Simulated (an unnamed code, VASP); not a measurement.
# CoSi in two plane-wave programs, part 2 of 2

Aim: how closely do two programs agree when they are given the same cell, functional and k mesh?

VASP 6.6.1 and the unnamed code.

So far. Step 2 (VASP: single point, PBE): The run ends at a pressure of -0.62 GPa, with forces up to 0.27 eV/Å.

The database entry behind the starting cell differs from later determinations by our own check (0.1 to 0.3 % short, probably kX units), so it need not match the best structure at ambient conditions.

## 3. The unnamed code: single point, PBE

Level of this step: the unnamed code beside VASP: Kohn-Sham DFT, plane waves, PBE (unnamed code).

The unnamed code runs on its default PAW (the set named soft_2) files.

The same cell, functional, mesh and smearing now go to the unnamed code, which takes its cutoff from its data sets.

Input file input.yaml:

```yaml
crystal:
  lattice:
    - [4.438, 0.0, 0.0]
    - [0.0, 4.438, 0.0]
    - [0.0, 0.0, 4.438]
  atoms:
    - { symbol: Co, position: [0.86, 0.64, 0.36], spin: 2.0 }
    - { symbol: Co, position: [0.64, 0.36, 0.86], spin: 2.0 }
    - { symbol: Co, position: [0.36, 0.86, 0.64], spin: 2.0 }
    - { symbol: Co, position: [0.14, 0.14, 0.14], spin: 2.0 }
    - { symbol: Si, position: [0.157, 0.343, 0.657] }
    - { symbol: Si, position: [0.343, 0.657, 0.157] }
    - { symbol: Si, position: [0.657, 0.157, 0.343] }
    - { symbol: Si, position: [0.843, 0.843, 0.843] }
hamiltonian:
  xc: pbe
  pseudopotentials: { kind: paw }
magnetization:
  spin_polarized: true
kpoints:
  mp_grid: { grid: [6, 6, 6] }
scf:
  occupations: { method: fermi_dirac, width: 0.05 }
  n_extra_bands: 6
output:
  forces: true
  stress: true
  eigenvalues: true
```

Launch:

```console
$ dft run input.yaml --threads 4 --pin off --max-ram 9216MiB --backend cpu --events-out ev --progress --plain --runs-dir out
```

Numbers of over 12 decimals in the logs are rounded to 6 here.

Log:

```text
Warning: the band count 48 (scf.n_extra_bands) hosts the net moment |M| = 8.0000 μB (N_el = 84) but caps the reachable moment at 2·n_bands − N_el = 12.0000 μB, below the 56 bands that the automatic rule leaves for it — a moment growing past the seed, or the majority channel's smearing tail, pins there with fewer empty majority states than that count leaves; raise or omit scf.n_extra_bands unless the cap is intended
scf.n_extra_bands = 6 over 42 filled bands (N_el = 84.0): the run solves 48 bands
Engine: dft, aarch64-unknown-linux-gnu
Pseudopotentials: kind: paw
Pseudopotential: Co, paw, valence charge 17, recommended cutoff 420 eV (normal), Co.paw
Pseudopotential: Si, paw, valence charge 4, recommended cutoff 420 eV (normal), Si.paw
Functional definition: PBE
  parameter kappa = 0.804
  parameter beta = 0.066725
  exchange = pbe_x(kappa = kappa, mu = beta*pi^2/3)
  correlation = pbe_c(beta = beta)
Crystal: 8 atoms, lattice volume = 87.410 Å³
Basis set: ecut = 420 eV, 1743 PW (Γ), exchange–correlation on 60×60×60 points (8 copies of the dense FFT grid, shifted against one another)
Bands: 48, of which v1, the nominal top of the filled ones, is band 42 counted from 1 (41 counted from 0)
Symmetry: 12 space group operations
Space group: P213 (ITA 198), of the structure as read, at distance tolerance 4.4e-5 Å
Magnetic group: BNS 198.9 (UNI 1511), of the structure as read, at distance tolerance 4.4e-5 Å
k-points: 24 of 216 (time reversal used)
Non-local potential: Co, projectors of the file, l = 0: 3, l = 1: 2, l = 2: 3, l = 3: 1
Non-local potential: Si, projectors of the file, l = 0: 2, l = 1: 2, l = 2: 2
PAW form: soft (Blöchl's): semilocal exchange-correlation on the pseudo side does not see the compensation charge
PAW one-centre angular grid: Co, 590 points (default); XC on 64 Gauss nodes
PAW one-centre angular grid: Si, 110 points (default); XC on 64 Gauss nodes
Initial density: superposition of atomic densities (chi_scale 0.1, normalization cell)
Starting moments: Σ|m| = 8 μB on 4 of 8 sites
Initial wavefunctions: pseudopotential atomic-orbital guess
Functional: x = pbe(κ = 0.804, μ = 0.219515), c = pbe(β = 0.066725)
iter 1 solved again at ethr=2.04e-3 eV; its pass at ethr=3.10e-3 eV (dr2=1.72e0 eV) is discarded
SCF iter   1: F=—  HF=-23044.549158 eV  |F-HF|=—  |Δ(HF+E_count)|=         —  Δρ=1.51e-1 (↑1.51e-1 ↓1.13e-1)  dr2=1.73e0  dr2_m=1.36e1  M=1.757 μB ∫|m|=2.813 μB  β_m=0.30  ethr=2.04e-3  ⟨swp⟩=1.0  Hψ=12474  notcnv=0
Mixer restart at iter 1: flushing history
preconditioner: auto → Kerker (q_TF=auto, 2.710 Å⁻¹)  [metal: Δε(μ)=0.001 eV  Ē_g=6.032 eV  σ=0.050 eV  W_gap=0.01  n_scr=26 (ndim 8)  ℏωp=28.6 eV  f_vac=0.000  D(μ)=9.58/eV (n_scr^D=122)]
spin=Collinear: Kerker preconditioning applied to the charge; magnetization (m = ρ↑ − ρ↓) channel mixes plain (no charge-response kernel on spin).
SCF iter   2: F=—  HF=-23046.101620 eV  |F-HF|=—  |Δ(HF+E_count)|=    1.55e0  Δρ=1.28e-1 (↑1.17e-1 ↓1.28e-1)  dr2=1.28e0  dr2_m=1.18e1  M=0.712 μB ∫|m|=1.738 μB  β_m=0.65  ethr=2.04e-3  ⟨swp⟩=2.0  Hψ=2957  notcnv=0
SCF iter   3: F=—  HF=-23052.584667 eV  |F-HF|=—  |Δ(HF+E_count)|=    6.48e0  Δρ=5.62e-2 (↑5.62e-2 ↓4.05e-2)  dr2=6.08e-1  dr2_m=1.75e0  M=0.140 μB ∫|m|=0.735 μB  β_m=0.82  ethr=1.53e-3  ⟨swp⟩=3.1  Hψ=4970  notcnv=0  defer=5
SCF iter   4: F=—  HF=-23052.809947 eV  |F-HF|=—  |Δ(HF+E_count)|=   2.25e-1  Δρ=2.55e-2 (↑2.55e-2 ↓6.97e-3)  dr2=6.83e-1  dr2_m=9.30e-2  M=-0.040 μB ∫|m|=0.051 μB  β_m=0.74  ethr=7.24e-4  ⟨swp⟩=2.6  Hψ=4510  notcnv=0  defer=9
SCF iter   5: F=—  HF=-23052.681941 eV  |F-HF|=—  |Δ(HF+E_count)|=   1.28e-1  Δρ=9.97e-3 (↑9.97e-3 ↓4.79e-3)  dr2=3.24e-2  dr2_m=3.76e-2  M=0.026 μB ∫|m|=0.138 μB  β_m=0.87  ethr=7.24e-4  ⟨swp⟩=2.1  Hψ=3612  notcnv=0  defer=11
SCF iter   6: F=—  HF=-23052.675575 eV  |F-HF|=—  |Δ(HF+E_count)|=   6.37e-3  Δρ=7.36e-3 (↑5.01e-3 ↓7.36e-3)  dr2=8.58e-2  dr2_m=1.41e-3  M=-0.009 μB ∫|m|=0.014 μB  β_m=0.87  ethr=3.86e-5  ⟨swp⟩=2.0  Hψ=3889  notcnv=0  defer=11
SCF iter   7: F=—  HF=-23052.675294 eV  |F-HF|=—  |Δ(HF+E_count)|=   2.82e-4  Δρ=4.02e-3 (↑2.40e-3 ↓4.02e-3)  dr2=1.76e-3  dr2_m=8.20e-3  M=-0.016 μB ∫|m|=0.051 μB  β_m=0.93  ethr=3.86e-5  ⟨swp⟩=2.1  Hψ=3737  notcnv=0  defer=13
SCF iter   8: F=—  HF=-23052.675143 eV  |F-HF|=—  |Δ(HF+E_count)|=   1.50e-4  Δρ=1.16e-3 (↑1.16e-3 ↓8.31e-4)  dr2=7.88e-5  dr2_m=7.88e-4  M=-0.005 μB ∫|m|=0.018 μB  β_m=0.97  ethr=2.09e-6  ⟨swp⟩=2.3  Hψ=3739  notcnv=0  defer=13
SCF iter   9: F=—  HF=-23052.675100 eV  |F-HF|=—  |Δ(HF+E_count)|=   4.39e-5  Δρ=1.46e-4 (↑1.46e-4 ↓4.69e-5)  dr2=7.36e-6  dr2_m=6.98e-6  M=-0.000 μB ∫|m|=0.002 μB  β_m=0.98  ethr=9.39e-8  ⟨swp⟩=2.1  Hψ=3516  notcnv=0  defer=13
SCF iter  10: F=—  HF=-23052.675113 eV  |F-HF|=—  |Δ(HF+E_count)|=   1.30e-5  Δρ=8.76e-6 (↑8.76e-6 ↓4.81e-6)  dr2=5.02e-8  dr2_m=1.07e-8  M=-0.000 μB ∫|m|=0.000 μB  β_m=0.99  ethr=8.76e-9  ⟨swp⟩=1.5  Hψ=2825  notcnv=0  defer=13
SCF iter  11: F=—  HF=-23052.675113 eV  |F-HF|=—  |Δ(HF+E_count)|=   2.05e-8  Δρ=4.17e-6 (↑4.17e-6 ↓2.97e-6)  dr2=3.62e-8  dr2_m=3.61e-10  M=0.000 μB ∫|m|=0.000 μB  β_m=1.00  ethr=5.98e-11  ⟨swp⟩=2.0  Hψ=4318  notcnv=0  defer=13
SCF iter  12: F=-23052.675113 eV  HF=-23052.675113 eV  |F-HF|=2.82e-9  |Δ(HF+E_count)|=   5.50e-9  Δρ=1.16e-6 (↑1.16e-6 ↓1.06e-6)  dr2=3.33e-9  dr2_m=6.16e-12  M=0.000 μB ∫|m|=0.000 μB  ethr=4.31e-11  ⟨swp⟩=3.4  Hψ=7086  notcnv=0
SCF 1 converged in 12 iterations: F = -23052.675113 eV  dr2 = 3.33e-9
  greatest PAW one-centre occupation: 1.000 electrons in one spin orbital (limit 2), on the Co atom at site 3 (counted from 0), in its partial waves of l = 1
WARN: the starting moments were not kept: the SCF closed with an absolute magnetisation of 5.7e-6 μB, where they sum to 8 μB in size (4 sites). That is at most 0.1 of that sum. Measured as dr2_m measures the in/out step, that magnetisation stands 1.1e-11 eV from none, at or under the dr2_threshold of 1.0e-7 eV: it is no larger than a step whose dr2_m would equal this threshold. The system may hold no moment; this SCF [...]
SCF converged after 12 iterations
Magnetization: 0.0000 μB (42.0000 up, 42.0000 down)
Absolute magnetization: 0.0000 μB (∫|ρ↑−ρ↓|, with the PAW one-centre terms)
Spin contamination: 0.0000 ħ² per cell (⟨S²⟩ above its minimum at these occupations)
Per-site moments (μB) at R_I (Å): [(9.24307167523011e-7, 0.941734), (9.243071671021124e-7, 0.941734), (9.243071676254472e-7, 0.941734), (9.24307167648634e-7, 0.941734), (-8.073724989073275e-8, 0.941734), (-8.073724988095697e-8, 0.941734), (-8.07372498229775e-8, 0.941734), (-8.073725014017549e-8, 0.941734)]
Free energy (F): -23052.675113 eV
Harris-Foulkes:  -23052.675113 eV  (|F-HF|=2.82e-9)
Internal energy: -23052.660689 eV  (E = F + TS)
E sigma→0 (E₀):  -23052.667901 eV
Entropy (-TS):   -0.014423 eV (-1.803 meV/atom)
Fermi energy:    16.655098 eV
--- Per-component energies (eV) ---
  E_band       = -953.273329
  E_kinetic    = 2009.782287
  E_local      = -14252.550225  (includes V_loc(G=0)·N_el)
  E_nonlocal   = 1921.616291
  E_hartree    = 6185.657614
  E_xc         = -869.368944
  E_vxc        = -1025.150284  (∫ρ·V_xc dr)
  E_paw        = -8118.645294  (= ΣΔE_a)
  E_vpaw       = -1978.295790  (= ΣTr[D̂ρ^β])
  E_aug_tail   = 0.000384  (compensation charges beyond the density's cutoff)
  E_ewald      = -9929.152802
  E_smearing   = -0.014423  (= −TS)
  E_closure    = -0.000000  (closes the sum)
  Σ components = -23052.675113   (vs F -23052.675113, Δ=0.00e0)
--- Forces (eV/Å), atoms counted from 1 ---
  atom   1  Co    -0.15157259     0.15157259    -0.15157259
  atom   2  Co     0.15157259    -0.15157259    -0.15157259
  atom   3  Co    -0.15157259    -0.15157259     0.15157259
  atom   4  Co     0.15157259     0.15157259     0.15157259
  atom   5  Si     0.02173238    -0.02173238     0.02173238
  atom   6  Si    -0.02173238     0.02173238     0.02173238
  atom   7  Si     0.02173238     0.02173238    -0.02173238
  atom   8  Si    -0.02173238    -0.02173238    -0.02173238
  max |Σ_I F_I| component: 1.63e-16 eV/Å
--- Stress (GPa, compression-positive) ---
       -0.274840      -0.000000       0.000000
       -0.000000      -0.274840       0.000000
        0.000000       0.000000      -0.274840
  P = ⅓ Tr σ = -0.2748 GPa (-2.748 kbar)
--- Band table (eV; the first three rows and the last of 48) ---
  k-point 0 ↑: bands = [... 38 lower, 15.8420, 15.8420, 16.6057, 16.6057, 16.6057, 19.0792, 19.0792, 19.0792, ... 2 higher]
  k-point 1 ↑: bands = [... 38 lower, 15.8432, 15.9209, 16.3665, 16.5295, 17.0421, 18.4489, 18.5778, 18.8618, ... 2 higher]
  k-point 2 ↑: bands = [... 38 lower, 15.8694, 15.9556, 16.2185, 16.3276, 17.4759, 17.9913, 18.1196, 18.3042, ... 2 higher]
  k-point 23 ↓: bands = [... 38 lower, 15.3908, 15.3908, 16.4057, 16.4057, 16.4057, 16.4057, 21.9255, 21.9255, ... 2 higher]
```

Run time: 8.7 s. Hardware: 4 threads of Arm Neoverse V1, shared host; peak memory 0.47 GiB; 33 s of CPU time.

The run ends at a pressure of -0.27 GPa, with forces up to 0.26 eV/Å.

## 4. Differences

Known differences besides the potentials themselves: the data sets hold 84 valence electrons in the unnamed code (default PAW (the set named soft_2) files) and 52 in VASP; the cutoff is 420 eV in the unnamed code and 400 eV in VASP; VASP leaves aspherical gradient terms in its spheres out (LASPH is not set), the unnamed code keeps them. Total energies have different zeros and are not compared.

Compared:

```
                                        quantity  unnamed  VASP  difference
                                  pressure (GPa)   -0.27  -0.62       +0.35
pressure without the unnamed code's Pulay correction (GPa)   -0.37  -0.62       +0.25
```

Forces (eV/Å; atoms numbered as in POSCAR):

```
atom         unnamed x, y, z            VASP x, y, z
 Co1   -0.152, 0.152, -0.152   -0.156, 0.156, -0.156
 Co2   0.152, -0.152, -0.152   0.156, -0.156, -0.156
 Co3   -0.152, -0.152, 0.152   -0.156, -0.156, 0.156
 Co4     0.152, 0.152, 0.152     0.156, 0.156, 0.156
 Si5    0.022, -0.022, 0.022    0.021, -0.021, 0.021
 Si6    -0.022, 0.022, 0.022    -0.021, 0.021, 0.021
 Si7    0.022, 0.022, -0.022    0.021, 0.021, -0.021
 Si8  -0.022, -0.022, -0.022  -0.021, -0.021, -0.021
```

The forces differ by 3.4 meV/Å r.m.s., which is 3.1 % of the r.m.s. force of 0.11 eV/Å (both taken over all components). The unnamed code's pressure holds a Pulay correction of 0.10 GPa; VASP's holds none.

## 5. Outcome

| Quantity | Value |
| --- | --- |
| r.m.s. force difference (single point, PBE) | 3.4 meV/Å |

**Reading.** The r.m.s. force difference is 3.4 meV/Å (single point, PBE), within the 12 meV/Å picked in this series as the mark of a large difference. Such differences can come from data sets, numerical settings and the points named under the comparisons, not from the functional's error against experiment.

[Lines on the potential files, build, host, timing and source positions are cut from VASP's logs without a mark.]

[Logs are printed without paths, hosts, clocks, repeated set-up lines and the standing remarks that a program may print on its own settings, such as how far it seeks lower states.]

[Hosts, paths, dates, database ids (printed as entryN), source tags and the programs' standing remarks are cut or masked in the printed files.]
